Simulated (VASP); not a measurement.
# CdPt (P4/mmm) in VASP: notebook

CdPt is run at these levels: PBEsol; tasks: single point.

Program: VASP 6.6.1. These are calculated values, not measurements. Logs are shortened: lines on timing, memory, paths and dates and some standing lists are left out, and cuts for length are marked.

## (1) The cell of the first run

The structure is tetragonal, space group P4/mmm (No. 123). Conventional cell: a = 2.896 Å, b = 2.896 Å, c = 3.731 Å, α = 90.00°, β = 90.00°, γ = 90.00°. Cd (site symmetry 4/mmm) has 8 Pt at 2.77 Å and 6 Cd at 2.90 to 3.73 Å within 3.8 Å. Pt (site symmetry 4/mmm) has 8 Cd at 2.77 Å and 6 Pt at 2.90 to 3.73 Å within 3.8 Å.

## (2) Single point, PBEsol (strain -0.030 along x and y, -0.030 along z)

INCAR reads:

```
PREC     = Accurate       # precision mode
ENCUT    = 520            # plane-wave cutoff, eV
EDIFF    = 1E-6           # SCF threshold, eV
ISMEAR   = 0              # smearing method
SIGMA    = 0.15           # smearing width, eV
LREAL    = F              # projectors in reciprocal space
LASPH    = T              # aspherical terms in the spheres
NELM     = 80             # most SCF steps
ALGO     = Fast           # electronic algorithm
ISIF     = 2              # what is computed and relaxed
LWAVE    = F              # write WAVECAR
LCHARG   = T              # write CHGCAR
GGA      = PS             # functional
LELF     = T              # ELF
LVHAR    = T            
NBANDS   = 18             # bands
```

KPOINTS reads:

```
Automatic mesh
0
Gamma
  16 16 12
```

POSCAR reads:

```
CdPt
1.0
    2.8958921588      0.0000000000      0.0000000000
    0.0000000000      2.8958921588      0.0000000000
    0.0000000000      0.0000000000      3.7306711869
Cd Pt
1 1
Direct
    0.0000000000      0.0000000000      0.0000000000
    0.5000000000      0.5000000000      0.5000000000
```

Potentials or basis: VASP PAW PBE potentials, release 64 (Cd, Pt).

Run with:

```sh
$ cat potpaw_PBE.64/Cd/POTCAR potpaw_PBE.64/Pt/POTCAR > POTCAR
$ mpirun -np 1 vasp_std > vasp.out
```

OUTCAR:

```text
PREC = Accurate
   ENCUT = 520
   EDIFF = 1E-6
   ISMEAR = 0
   LREAL = F
   LASPH = T
   NELM = 80
   ISIF = 2
   GGA = PS

 ion  position               nearest neighbor table
   1  0.000  0.000  0.000-   2 2.77   2 2.77   2 2.77   2 2.77   2 2.77   2 2.77   2 2.77   2 2.77

   2  0.500  0.500  0.500-   1 2.77   1 2.77   1 2.77   1 2.77   1 2.77   1 2.77   1 2.77   1 2.77

  LATTYP: Found a simple tetragonal cell.
 ALAT       =     2.8958921588
 C/A-ratio  =     1.2882631612

  Lattice vectors:

 A1 = (   2.8958921588,   0.0000000000,   0.0000000000)
 A2 = (   0.0000000000,   2.8958921588,   0.0000000000)
 A3 = (   0.0000000000,   0.0000000000,   3.7306711869)

Analysis of symmetry for initial positions (statically):
=====================================================================
 Subroutine PRICEL returns:
 Original cell was already a primitive cell.

 Routine SETGRP: Setting up the symmetry group for a
 simple tetragonal supercell.

 Subroutine GETGRP returns: Found 16 space group operations
 (whereof 16 operations were pure point group operations)
 out of a pool of 16 trial point group operations.

The static configuration has the point symmetry D_4h.

Analysis of symmetry for dynamics (positions and initial velocities):
=====================================================================
 Subroutine PRICEL returns:
 Original cell was already a primitive cell.

 Routine SETGRP: Setting up the symmetry group for a
 simple tetragonal supercell.

 Subroutine GETGRP returns: Found 16 space group operations
 (whereof 16 operations were pure point group operations)
 out of a pool of 16 trial point group operations.

The dynamic configuration has the point symmetry D_4h.

 Subroutine INISYM returns: Found 16 space group operations
 (whereof 16 operations are pure point group operations),
 and found     1 'primitive' translations

----------------------------------------------------------------------------------------

                                     Primitive cell

  volume of cell :      31.2861

  direct lattice vectors                    reciprocal lattice vectors
     2.895892159  0.000000000  0.000000000     0.345316726  0.000000000  0.000000000
     0.000000000  2.895892159  0.000000000     0.000000000  0.345316726  0.000000000
     0.000000000  0.000000000  3.730671187     0.000000000  0.000000000  0.268048281

  length of vectors
     2.895892159  2.895892159  3.730671187     0.345316726  0.345316726  0.268048281

  position of ions in fractional coordinates (direct lattice)
     0.000000000  0.000000000  0.000000000
     0.500000000  0.500000000  0.500000000

  ion indices of the primitive-cell ions
   primitive index   ion index
                 1           1
                 2           2

----------------------------------------------------------------------------------------

 KPOINTS: Automatic mesh

Automatic generation of k-mesh.
 Grid dimensions read from file:
 generate k-points for:   16   16   12

 Generating k-lattice:

  Cartesian coordinates                     Fractional coordinates (reciprocal lattice)
     0.021582295  0.000000000  0.000000000     0.062500000  0.000000000  0.000000000
     0.000000000  0.021582295  0.000000000     0.000000000  0.062500000  0.000000000
     0.000000000  0.000000000  0.022337357     0.000000000  0.000000000  0.083333333

  Length of vectors
     0.021582295  0.021582295  0.022337357

  Shift w.r.t. Gamma in fractional coordinates (k-lattice)
     0.000000000  0.000000000  0.000000000

 Subroutine IBZKPT returns following result:
 ===========================================

 Found    315 irreducible k-points:

 Following reciprocal coordinates:
            Coordinates               Weight
  0.000000  0.000000  0.000000      1.000000
  0.062500  0.000000  0.000000      4.000000
  0.125000  0.000000  0.000000      4.000000
  0.187500  0.000000  0.000000      4.000000
  0.250000  0.000000  0.000000      4.000000
  0.312500  0.000000  0.000000      4.000000
[... 16 lines left out ...]
  0.437500  0.125000  0.000000      8.000000
  0.500000  0.125000  0.000000      4.000000
 [... further k-points ...]
   k-points           NKPTS =    315   k-points in BZ     NKDIM =    315   number of bands    NBANDS=     18
   number of dos      NEDOS =    301   number of ions     NIONS =      2
   total plane-waves  NPLWV =  16128
   dimension x,y,z NGX =    24 NGY =   24 NGZ =   28
   dimension x,y,z NGXF=    48 NGYF=   48 NGZF=   56
   ions per type =               1   1
   NGX,Y,Z   is equivalent  to a cutoff of  13.78, 13.78, 12.48 a.u.
   NGXF,Y,Z  is equivalent  to a cutoff of  27.56, 27.56, 24.95 a.u.
 SYSTEM =  unknown system
   PREC   = accura    normal or accurate (medium, high low for compatibility)
   ISTART =      0    job   : 0-new  1-cont  2-samecut
   ICHARG =      2    charge: 1-file 2-atom 10-const
   ISPIN  =      1    spin polarized calculation?
   LNONCOLLINEAR =      F non collinear calculations
   LSORBIT =      F    spin-orbit coupling
   LASPH  =      T    aspherical Exc in radial PAW
   ENCUT  =  520.0 eV  38.22 Ry    6.18 a.u.   5.38  5.38  6.94*2*pi/ulx,y,z
   NELM   =     80;   NELMIN=  2; NELMDL= -5     # of ELM steps
   EDIFF  = 0.1E-05   stopping-criterion for ELM
   LREAL  =      F    real-space projection
   EDIFFG = 0.1E-04   stopping-criterion for IOM
   NSW    =      0    number of steps for IOM
   IBRION =     -1    ionic relax: 0-MD 1-quasi-New 2-CG
   NFREE  =      0    steps in history (QN), initial steepest desc. (CG)
   ISIF   =      2    stress and relaxation
   ISYM   =      2    0-nonsym 1-usesym 2-fastsym
   POTIM  = 0.5000    time-step for ionic-motion
   TEBEG  =    0.0;   TEEND  =   0.0 temperature during run
   PSTRESS=    0.0 pullay stress
   NELECT =      22.0000    total number of electrons
   NUPDOWN=      -1.0000    fix difference up-down
   EMIN   =  10.00;   EMAX   =-10.00  energy-range for DOS
   EFERMI =   0.00;   METHOD = LEGACY
   ISMEAR =     0;   SIGMA  =   0.15  broadening in eV -4-tet -1-fermi 0-gaus
   EFERMI_NEDOS =   21; number of points for ismear=-14 and -15
   IALGO  =     68    algorithm
   IMIX   =      4    mixing-type and parameters
     AMIX     =   0.40;   BMIX     =  1.00
     AMIX_MAG =   1.60;   BMIX_MAG =  1.00
  volume/ion in A,a.u.               =      15.64       105.56
  Fermi-wavevector in a.u.,A,eV,Ry     =   1.455789  2.751043 28.835127  2.119322
  Thomas-Fermi vector in A             =   2.572783
   LORBIT       =      0    0 simple, 1 ext, 2 COOP (PROOUT), +10 PAW based schemes
   GGA     = PS    functional components
   LHFCALC =     F    Hartree Fock is set to
   AEXX    =    0.0000 exact exchange contribution
   IVDW    =     0    specifies the selected vdW correction
   LEPSILON=     F    determine dielectric tensor
   LRPA    =     F    only Hartree local field effects (RPA)
 non-spin polarized calculation
 RMM-DIIS sequential band-by-band and
 Gauss-broadening in eV      SIGMA  =   0.15
  energy-cutoff  :      520.00
  volume of cell :       31.29
 maximum number of plane-waves:       860
 NGX is ok and might be reduce to    24
   NGX = 11   NGY = 11   NGZ = 13

 number of electron      21.9999995 magnetization

 Free energy of the ion-electron system (eV)
  ---------------------------------------------------
  ext. energy  EPLUGINS =         0.00000000
  ---------------------------------------------------
  free energy    TOTEN  =        -8.70109199 eV

  energy without entropy =       -8.69654837  energy(sigma->0) =       -8.69882018

 E-fermi :   7.4485     XC(G=0): -13.1991

 val. band max:        7.4328950492   @ k =   0.5000   0.4375   0.5000
 cond. band min:       7.4521019321   @ k =   0.3125   0.1250   0.4167
 fundamental gap:      0.0192068829
 Fermi energy:         7.4485352504

 k-point     1 :       0.0000    0.0000    0.0000
  band No.  band energies     occupation
      1      -2.8299      2.00000
      2      -2.3532      2.00000
      3      -2.1299      2.00000
      4      -1.0054      2.00000
      5      -1.0054      2.00000
      6      -0.5903      2.00000
[... 10 lines left out ...]
     17      23.8455      0.00000
     18      24.2542      0.00000

 k-point     2 :       0.0625    0.0000    0.0000
  band No.  band energies     occupation
      1      -2.7425      2.00000
      2      -2.3204      2.00000
      3      -2.0979      2.00000
      4      -1.0283      2.00000
      5      -0.9957      2.00000
      6      -0.6102      2.00000
[... 10 lines left out ...]
     17      23.8784      0.00000
     18      24.6542      0.00000

 k-point     3 :       0.1250    0.0000    0.0000
  band No.  band energies     occupation
      1      -2.4990      2.00000
      2      -2.2203      2.00000
      3      -1.9969      2.00000
      4      -1.0928      2.00000
      5      -0.9678      2.00000
      6      -0.6663      2.00000
[... 10 lines left out ...]
     17      23.3686      0.00000
     18      25.6514      0.00000

 k-point     4 :       0.1875    0.0000    0.0000
  band No.  band energies     occupation
      1      -2.2466      2.00000
      2      -1.9547      2.00000
      3      -1.8129      2.00000
      4      -1.1875      2.00000
      5      -0.9254      2.00000
      6      -0.7490      2.00000
[... 375 lines left out ...]
      4      -1.2224      2.00000
      5      -0.9803      2.00000
      6       0.6378      2.00000
[... 10 lines left out ...]
     17      20.9975      0.00000
     18      22.9317      0.00000

 k-point    23 :       0.4375    0.1250    0.0000
  band No.  band energies     occupation
      1      -1.6710      2.00000
      2      -1.6073      2.00000
      3      -1.4000      2.00000
      4      -1.1157      2.00000
      5      -0.9784      2.00000
      6       1.3490      2.00000
[... 10 lines left out ...]
     17      20.3392      0.00000
     18      21.9919      0.00000

 k-point    24 :       0.5000    0.1250    0.0000
  band No.  band energies     occupation
      1      -1.6486      2.00000
      2      -1.6284      2.00000
      3      -1.4189      2.00000
      4      -1.0777      2.00000
      5      -0.9780      2.00000
      6       1.6988      2.00000
[... 10 lines left out ...]
     17      20.5509      0.00000
     18      21.5276      0.00000

 [... further k-points ...]

------------------------ aborting loop because EDIFF is reached ----------------------------------------

  FORCE on cell =-STRESS in cart. coord.  units (eV):
  Direction    XX          YY          ZZ          XY          YZ          ZX
  --------------------------------------------------------------------------------------
  -------------------------------------------------------------------------------------
  Total        2.5753444      2.5753444      2.8304701      0.0000000      0.0000000      0.0000000
  in kB      131.8846216    131.8846216    144.9497286      0.0000000      0.0000000      0.0000000
  external PRESSURE =     136.2396573 kB  Pullay stress =       0.0000000 kB

 VOLUME and BASIS-vectors are now :
 -----------------------------------------------------------------------------
  energy-cutoff  :      520.00
  volume of cell :       31.29
      direct lattice vectors                 reciprocal lattice vectors
     2.895892159  0.000000000  0.000000000     0.345316726  0.000000000  0.000000000
     0.000000000  2.895892159  0.000000000     0.000000000  0.345316726  0.000000000
     0.000000000  0.000000000  3.730671187     0.000000000  0.000000000  0.268048281

 POSITION                                       TOTAL-FORCE (eV/Angst)
 -----------------------------------------------------------------------------------
      0.00000      0.00000      0.00000         0.000000      0.000000      0.000000
      1.44795      1.44795      1.86534         0.000000      0.000000      0.000000
 -----------------------------------------------------------------------------------
    total drift:                                0.000000      0.000000     -0.000000

  FREE ENERGIE OF THE ION-ELECTRON SYSTEM (eV)
  ---------------------------------------------------
  free  energy   TOTEN  =        -8.7010919895 eV

  energy  without entropy=       -8.6965483741  energy(sigma->0) =       -8.69882018
```

It took 3.4 min on 1 thread of Oxide Virtual Turin-like, shared host; peak memory 0.26 GiB.

Results:

| Item | Value |
| --- | --- |
| Free energy | -8.7011 eV |
| Pressure | 13.6 GPa |
| Band gap on the k mesh | zero (bands 11 and 12 overlap by 6.02 eV) |

Stress tensor (GPa, compression positive):
```
13.19  0.00  0.00
 0.00 13.19  0.00
 0.00  0.00 14.49
```

Caveat: the cell differs from its parent crystal (strain -0.030 along x and y, -0.030 along z); the cell stands under pressure; the PAW data sets were made with another functional, which shifts forces and pressure a little; spin-orbit coupling is left out, which moves the levels of the heavy elements.

## (3) Single point, PBEsol (strain -0.030 along x and y, +0.000 along z)

INCAR reads:

```
SYSTEM = CdPt
PREC     = Accurate       ! precision mode
ENCUT    = 520            ! plane-wave cutoff, eV
EDIFF    = 1E-6           ! SCF threshold, eV
ISMEAR   = 0              ! smearing method
SIGMA    = 0.15           ! smearing width, eV
LREAL    = .FALSE.        ! projectors in reciprocal space
LASPH    = .TRUE.         ! aspherical terms in the spheres
NELM     = 60             ! most SCF steps
ALGO     = Fast           ! electronic algorithm
ISIF     = 2              ! what is computed and relaxed
LWAVE    = .FALSE.        ! write WAVECAR
LCHARG   = .FALSE.        ! write CHGCAR
GGA      = PS             ! functional
NBANDS   = 18             ! bands
```

KPOINTS reads:

```
Automatic mesh
0
G
  16 16 12
  0 0 0
```

Edit POSCAR of step 2 so:

```diff
@@ -4,3 +4,3 @@
     0.0000000000      2.8958921588      0.0000000000
-    0.0000000000      0.0000000000      3.7306711869
+    0.0000000000      0.0000000000      3.8460527700
 Cd Pt
```

Potentials or basis: VASP PAW PBE potentials, release 64 (Cd, Pt).

Run with:

```sh
$ cat potpaw_PBE.64/Cd/POTCAR potpaw_PBE.64/Pt/POTCAR > POTCAR
$ mpirun -np 1 vasp_std > vasp.out
```

Wall time 2.3 min (1 thread of Oxide Virtual Turin-like, shared host); peak memory 0.27 GiB.

The run converged. Its results:

* Free energy: -8.7634 eV
* Pressure: 6.8 GPa
* Band gap on the k mesh: zero (bands 11 and 12 overlap by 5.93 eV)

Stress tensor (GPa, compression positive):
```
7.05 0.00 0.00
0.00 7.05 0.00
0.00 0.00 6.19
```

Levels at points of the mesh, in eV from the Fermi level:
```csv
k point,band 8,band 9,band 10,band 11,band 12,band 13,band 14,band 15
"(0.00, 0.00, 0.00)",-3.66,-1.33,-1.33,-0.73,1.35,7.44,9.16,9.16
"(0.50, 0.00, 0.00)",-3.98,-3.23,-2.29,-1.57,1.23,8.79,9.06,10.13
"(0.50, 0.50, 0.00)",-2.21,-1.92,0.11,0.11,0.30,5.38,6.51,9.39
"(0.00, 0.00, 0.50)",-4.61,-2.51,-2.09,-2.09,-0.82,14.15,14.25,14.25
"(0.50, 0.00, 0.50)",-1.90,-1.79,-1.31,-1.30,-1.13,3.03,4.09,14.25
"(0.50, 0.50, 0.50)",-4.53,-1.66,0.31,4.30,5.42,5.42,6.04,6.33
```

Caveat: the cell differs from its parent crystal (strain -0.030 along x and y, +0.000 along z); the cell stands under pressure; the PAW data sets were made with another functional, which shifts forces and pressure a little; spin-orbit coupling is left out, which moves the levels of the heavy elements.

The gap in the log of VASP goes by the Fermi energy; the results here count the filled bands.